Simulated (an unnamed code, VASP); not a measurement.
**Pd3F in VASP and in the unnamed code**

```
CELL_PARAMETERS angstrom
2.78759 0.00000 0.00000
0.00000 2.78759 0.00000
0.00000 0.00000 19.38733
ATOMIC_POSITIONS crystal
Pd 0.50000 0.50000 0.20632
Pd 0.00000 0.00000 0.30657
Pd 0.50000 0.50000 0.40683
F 0.50000 0.00000 0.48398
```

Alike in both runs: functional PBE; k mesh 10 × 10 × 1; occupations gaussian, width 0.1 eV; no spin polarisation.

The unnamed code relaxed the structure, and its values are those at the end. VASP's run is a single point on that final structure, the one shown.

```csv
,VASP,unnamed code
version,VASP 6.6.1,unnamed code
potentials or method,"VASP PAW PBE potentials, release 64 (Pd, F)","scalar-relativistic, plane waves, PAW"
plane-wave cutoff (eV),520,420
valence electrons in the cell,37,61
```

VASP gave:

- gap on the k mesh at the Fermi level (eV): none
- rms of the force components (eV/Å): 0.023
- work function, face that differs most (eV): 4.99

Q: Which values does the unnamed code return?

A: gap on the k mesh at the Fermi level (eV): none; rms of the force components (eV/Å): 0.019; work function, face that differs most (eV): 5.06.

A gap of «none» marks a metal or a gap that the smearing closes. The two sets of potentials don't hold the same shells in valence.

Caveats: an odd number of electrons without spin polarisation forces a metal; a magnetic or distorted state may lie lower.

Run times:

|  | VASP | unnamed code |
| --- | --- | --- |
| wall time | not given | 92 s |
| run on | 1 core | 1 thread |
| processor | Intel Xeon 6975P-C (Granite Rapids) | Arm Neoverse V1 |
| launch command | `mpirun -np 1 vasp_std > vasp.out` | `dft run input.yaml --threads 1 --pin off --max-ram 3072MiB --backend cpu --events-out ev --progress --plain --runs-dir out` |

Each time is that of a single run on a host shared with other jobs, which can slow it. The unnamed code's time covers its whole relaxation, of 5 steps. The unnamed code was a development build.
